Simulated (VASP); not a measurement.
All values below come from r2SCAN meta-GGA, VASP's PBE PAW potentials (set 64) (plane waves; VASP). For the first row: Numerical set-up: 520 eV cut-off, 8×8×8 Γ-centred mesh, Gaussian smearing of 0.050 eV, potentials Na_pv Br.

| system | energy (eV/atom) |
|---|---|
| NaBr (rock salt) | -10.2233 |
| Na atom | -2.4834 |
| Br atom | -11.9407 |

Atoms are spin-polarised in a large box without symmetry, with the spin fixed by Hund's rule, and may not be in the lowest state of each functional; no zero-point energy is added. Spin–orbit coupling is left out; it would lower the open-shell Br atom and so reduce the cohesive energy.

Task: What is the cohesive energy per atom of NaBr?

Result: The references average (1×(-2.4834) + 1×(-11.9407))/2 = -7.2120 eV, so the cohesive energy is -7.2120 − (-10.2233) = 3.011 eV/atom. Measured: 3.034 eV/atom at 0 K (as given by Klaus Doll et al., Physical review. B, Condensed matter (1998), arXiv:cond-mat/9801031; zero-point energy (Debye) added).
